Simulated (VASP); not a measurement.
## V2CuS4 with PBEsol + U: from relaxation to properties

What structure and properties does PBEsol + U give V2CuS4, and how near are they to the measured ones? The steps: relaxing cell and atoms (PBEsol + U), single point with fields (PBEsol + U), band structure (PBEsol + U), total and projected DOS (PBEsol + U), volume scan with PBEsol + U and fit for PBEsol + U. The start is a computed cell from the Materials Project.

Calculated with VASP 6.6.1; PBEsol, DFT+U (Cu d 5 eV, V d 4 eV), spin-polarised from a ferromagnetic start; plane waves and PAW (V_sv, Cu, S).

Experimental background.

“Non-Fermi liquid behavior in a correlated flatband pyrochlore lattice” (2023, arxiv:2311.01269) quotes from earlier work for CuV2S4, cubic spinel (literature value): lattice constant a (conventional cubic cell, quoted from earlier structure work) 9.8 Å [Rounded literature value cited from earlier work; measurement temperature not stated].

### 1. Set-up

Before any relaxation, the start is as follows. Symmetry: Fd-3m, No. 227, cubic system. The conventional cell has a = 9.872 Å, b = 9.872 Å, c = 9.872 Å, α = 90.00°, β = 90.00°, γ = 90.00°. Nearest to V lie 6 S at 2.41 Å. Nearest to Cu lie 4 S at 2.24 Å. Nearest to S lie 1 Cu at 2.24 Å and 3 V at 2.41 Å. Farther neighbours and most contacts between anions are not listed.

### 2. Relaxing cell and atoms (PBEsol + U)

Properties are meant for the cell that this level of theory prefers, so cell and atoms are relaxed first (ISIF = 3) until forces and stress are small; EDIFFG sets the threshold. PBEsol restores the gradient expansion of exchange and is tuned for the cells of solids. A Hubbard U penalises fractional filling of the localised shell, which semilocal functionals favour.

The input, INCAR:

```
SYSTEM = V2CuS4
PREC = Accurate
ENCUT = 400
EDIFF = 1E-06
NELM = 100
ISMEAR = 0
SIGMA = 0.05
LREAL = .FALSE.
ALGO = Normal
GGA = PS
NBANDS = 88
ISPIN = 2
MAGMOM = 2 2 2 2 0.6 0.6 0 0 0 0 0 0 0 0
LDAU = .TRUE.
LDAUTYPE = 2
LDAUL = 2 2 -1
LDAUU = 4 5 0
LDAUJ = 0 0 0
LDAUPRINT = 1
LASPH = .TRUE.
LMAXMIX = 4
LORBIT = 11
LWAVE = .FALSE.
LCHARG = .FALSE.
KPAR = 8
IBRION = 2
NSW = 60
ISIF = 3
EDIFFG = -0.01
```

The input, POSCAR:

```
V2CuS4
1.0
    0.0000000000      4.9362380000      4.9362380000
    4.9362380000      0.0000000000      4.9362380000
    4.9362380000      4.9362380000      0.0000000000
V Cu S
4 2 8
Direct
    0.1250000000      0.6250000000      0.6250000000
    0.6250000000      0.1250000000      0.6250000000
    0.6250000000      0.6250000000      0.6250000000
    0.6250000000      0.6250000000      0.1250000000
    0.2500000000      0.2500000000      0.2500000000
    0.0000000000      0.0000000000      0.0000000000
    0.3810736700      0.3810736700      0.8567790000
    0.8689263300      0.8689263300      0.8689263300
    0.3810736700      0.3810736700      0.3810736700
    0.3932210000      0.8689263300      0.8689263300
    0.8689263300      0.3932210000      0.8689263300
    0.8567790000      0.3810736700      0.3810736700
    0.3810736700      0.8567790000      0.3810736700
    0.8689263300      0.8689263300      0.3932210000
```

The input, KPOINTS:

```
Automatic mesh
0
Gamma
4 4 4
0 0 0
```

The projector-augmented-wave data sets are V_sv, Cu and S (PBE family, release 64).

Launch:

```
$ mpirun -np 8 vasp_std
```

Log:

```text
[banner, memory and clock lines left out]
running    8 mpi-ranks, on    1 nodes
 distrk:  each k-point on    1 cores,    8 groups
 distr:  one band on    1 cores,    1 groups

 POSCAR found type information on POSCAR V CuS
 POSCAR found :  3 types and      14 ions
|                                                                             |
|           W    W    AA    RRRRR   N    N  II  N    N   GGGG   !!!           |
|           W    W   A  A   R    R  NN   N  II  NN   N  G    G  !!!           |
|           W    W  A    A  R    R  N N  N  II  N N  N  G       !!!           |
|           W WW W  AAAAAA  RRRRR   N  N N  II  N  N N  G  GGG   !            |
|           WW  WW  A    A  R   R   N   NN  II  N   NN  G    G                |
|           W    W  A    A  R    R  N    N  II  N    N   GGGG   !!!           |
|                                                                             |
|     For optimal performance we recommend to set                             |
|       NCORE = 2 up to number-of-cores-per-socket                            |
|     NCORE specifies how many cores store one orbital (NPAR=cpu/NCORE).      |
|     This setting can greatly improve the performance of VASP for DFT.       |
|     The default, NCORE=1 might be grossly inefficient on modern             |
|     multi-core architectures or massively parallel machines. Do your        |
|     Unfortunately you need to use the default for GW and RPA                |
|     calculations (for HF NCORE is supported but not extensively tested      |
|     yet).                                                                   |
|                                                                             |

|                                                                             |
|               ----> ADVICE to this user running VASP <----                  |
|                                                                             |
|     You enforced a specific xc type in the INCAR file but a different       |
|     [... a line on the potential file left out ...]
|     I HOPE YOU KNOW WHAT YOU ARE DOING!                                     |
|                                                                             |

 LDA part: xc-table for (Slater+PW92), standard interpolation
 POSCAR, INCAR and KPOINTS ok, starting setup
 FFT: planning ... GRIDC
 FFT: planning ... GRID_SOFT
 FFT: planning ... GRID
 WAVECAR not read
 entering main loop
       N       E                     dE             d eps       ncg     rms          rms(c)
DAV:   1     0.141945840248E+04    0.14195E+04   -0.50755E+04  2992   0.125E+03
DAV:   2     0.113279740512E+03   -0.13062E+04   -0.12309E+04  2832   0.412E+02
DAV:   3    -0.718107663907E+02   -0.18509E+03   -0.16573E+03  2992   0.153E+02
DAV:   4    -0.891259078853E+02   -0.17315E+02   -0.16866E+02  3912   0.487E+01
DAV:   5    -0.900616251334E+02   -0.93572E+00   -0.93245E+00  3880   0.116E+01    0.435E+01
DAV:   6    -0.860925716037E+02    0.39691E+01   -0.10464E+02  3616   0.610E+01    0.424E+01
DAV:   7    -0.787287374970E+02    0.73638E+01   -0.50819E+01  3928   0.889E+01    0.178E+01
DAV:   8    -0.771035697220E+02    0.16252E+01   -0.12261E+01  3936   0.472E+01    0.104E+01
DAV:   9    -0.769863549663E+02    0.11721E+00   -0.31837E+00  3976   0.132E+01    0.374E+00
DAV:  10    -0.771946636462E+02   -0.20831E+00   -0.59164E-01  4056   0.100E+01    0.164E+00
DAV:  11    -0.772287447406E+02   -0.34081E-01   -0.63852E-02  3656   0.132E+00    0.943E-01
DAV:  12    -0.772464166312E+02   -0.17672E-01   -0.96118E-03  4224   0.789E-01    0.590E-01
DAV:  13    -0.772569258850E+02   -0.10509E-01   -0.52938E-03  4024   0.829E-01    0.501E-01
DAV:  14    -0.772579915510E+02   -0.10657E-02   -0.25220E-03  3936   0.478E-01    0.254E-01
DAV:  15    -0.772586839167E+02   -0.69237E-03   -0.17798E-03  4208   0.650E-01    0.933E-02
DAV:  16    -0.772588900186E+02   -0.20610E-03   -0.58911E-04  3760   0.124E-01    0.618E-02
DAV:  17    -0.772590032717E+02   -0.11325E-03   -0.96505E-05  4152   0.983E-02    0.320E-02
DAV:  18    -0.772590240422E+02   -0.20770E-04   -0.32074E-05  3984   0.551E-02    0.169E-02
DAV:  19    -0.772590274136E+02   -0.33714E-05   -0.57928E-06  2984   0.124E-02    0.738E-03
DAV:  20    -0.772590281016E+02   -0.68794E-06   -0.62400E-07  1800   0.930E-03
   1 F= -.77259028E+02 E0= -.77253672E+02  d E =-.772590E+02  mag=     6.0151
 curvature:   0.00 expect dE= 0.000E+00 dE for cont linesearch  0.000E+00
 trial: gam= 0.00000 g(F)=  0.323E-01 g(S)=  0.846E-03 ort = 0.000E+00 (trialstep = 0.100E+01)
 search vector abs. value=  0.332E-01
 bond charge predicted
       N       E                     dE             d eps       ncg     rms          rms(c)
DAV:   1    -0.772898352849E+02   -0.30808E-01   -0.17500E+00  3552   0.498E+00    0.140E+00
DAV:   2    -0.772898038074E+02    0.31477E-04   -0.24013E-01  3848   0.486E+00    0.127E+00
DAV:   3    -0.772806559305E+02    0.91479E-02   -0.27477E-02  3504   0.126E+00    0.331E-01
DAV:   4    -0.772795783510E+02    0.10776E-02   -0.76271E-03  3776   0.176E+00    0.305E-01
DAV:   5    -0.772792386442E+02    0.33971E-03   -0.32145E-03  4240   0.538E-01    0.157E-01
DAV:   6    -0.772792410925E+02   -0.24483E-05   -0.22372E-04  4128   0.125E-01    0.116E-01
DAV:   7    -0.772792129269E+02    0.28166E-04   -0.10541E-04  3952   0.840E-02    0.307E-02
DAV:   8    -0.772792199655E+02   -0.70386E-05   -0.17567E-05  3856   0.271E-02    0.163E-02
DAV:   9    -0.772792211630E+02   -0.11975E-05   -0.18841E-06  2272   0.150E-02    0.895E-03
DAV:  10    -0.772792216754E+02   -0.51241E-06   -0.12934E-06  2080   0.971E-03
   2 F= -.77279222E+02 E0= -.77273704E+02  d E =-.201936E-01  mag=     6.0276
[...]
3 F= -.77280147E+02 E0= -.77274593E+02  d E =-.211187E-01  mag=     6.0315
[...]
4 F= -.77280369E+02 E0= -.77274816E+02  d E =-.222228E-03  mag=     6.0324
 trial-energy change:   -0.000222  1 .order   -0.000243   -0.002128    0.001641
 step:   0.5842(harm=  0.5930)  dis= 0.00010  next Energy=   -77.280735 (dE=-0.588E-03)
 bond charge predicted
       N       E                     dE             d eps       ncg     rms          rms(c)
DAV:   1    -0.772886369703E+02   -0.82678E-02   -0.13242E-01  3416   0.328E+00    0.845E-01
DAV:   2    -0.772851207974E+02    0.35162E-02   -0.41832E-02  3448   0.249E+00    0.690E-01
DAV:   3    -0.772813323025E+02    0.37885E-02   -0.65692E-03  3696   0.791E-01    0.188E-01
DAV:   4    -0.772808739828E+02    0.45832E-03   -0.27140E-03  3544   0.112E+00    0.114E-01
DAV:   5    -0.772807623731E+02    0.11161E-03   -0.12156E-03  4120   0.321E-01    0.754E-02
DAV:   6    -0.772807367105E+02    0.25663E-04   -0.81814E-05  4008   0.696E-02    0.498E-02
DAV:   7    -0.772807304217E+02    0.62888E-05   -0.44750E-05  4280   0.651E-02    0.197E-02
DAV:   8    -0.772807252606E+02    0.51611E-05   -0.57743E-06  3000   0.236E-02    0.173E-02
DAV:   9    -0.772807245499E+02    0.71062E-06   -0.46421E-06  2696   0.169E-02
   5 F= -.77280725E+02 E0= -.77275170E+02  d E =-.577721E-03  mag=     6.0322
 curvature:  -0.31 expect dE=-0.356E-06 dE for cont linesearch -0.689E-07
 trial: gam= 0.00000 g(F)=  0.844E-06 g(S)=  0.299E-06 ort =-0.217E-04 (trialstep = 0.957E+00)
 search vector abs. value=  0.114E-05
 reached required accuracy - stopping structural energy minimisation
```

The job ended after 2.6 min (8 MPI ranks of Intel Xeon 6975P-C (Granite Rapids), shared host; peak memory 4.5 GiB).

Lines that name or quote the potential files are left out of all logs, and their timing lines are given in words.

[end of part 1 of 9]

[Lines on the potential files, build, host, timing and source positions are cut from VASP's logs without a mark.]

[Logs are printed without paths, hosts, clocks, repeated set-up lines and the standing remarks that a program may print on its own settings, such as how far it seeks lower states.]

[Hosts, paths, dates, database ids (printed as entryN), source tags and the programs' standing remarks are cut or masked in the printed files.]

[A measured line is paired with the nearest computed mode of its activity, which favours agreement.]

[In band tables of VASP the shares of atoms and orbitals are scaled to a sum of 1 inside the atoms' spheres.]
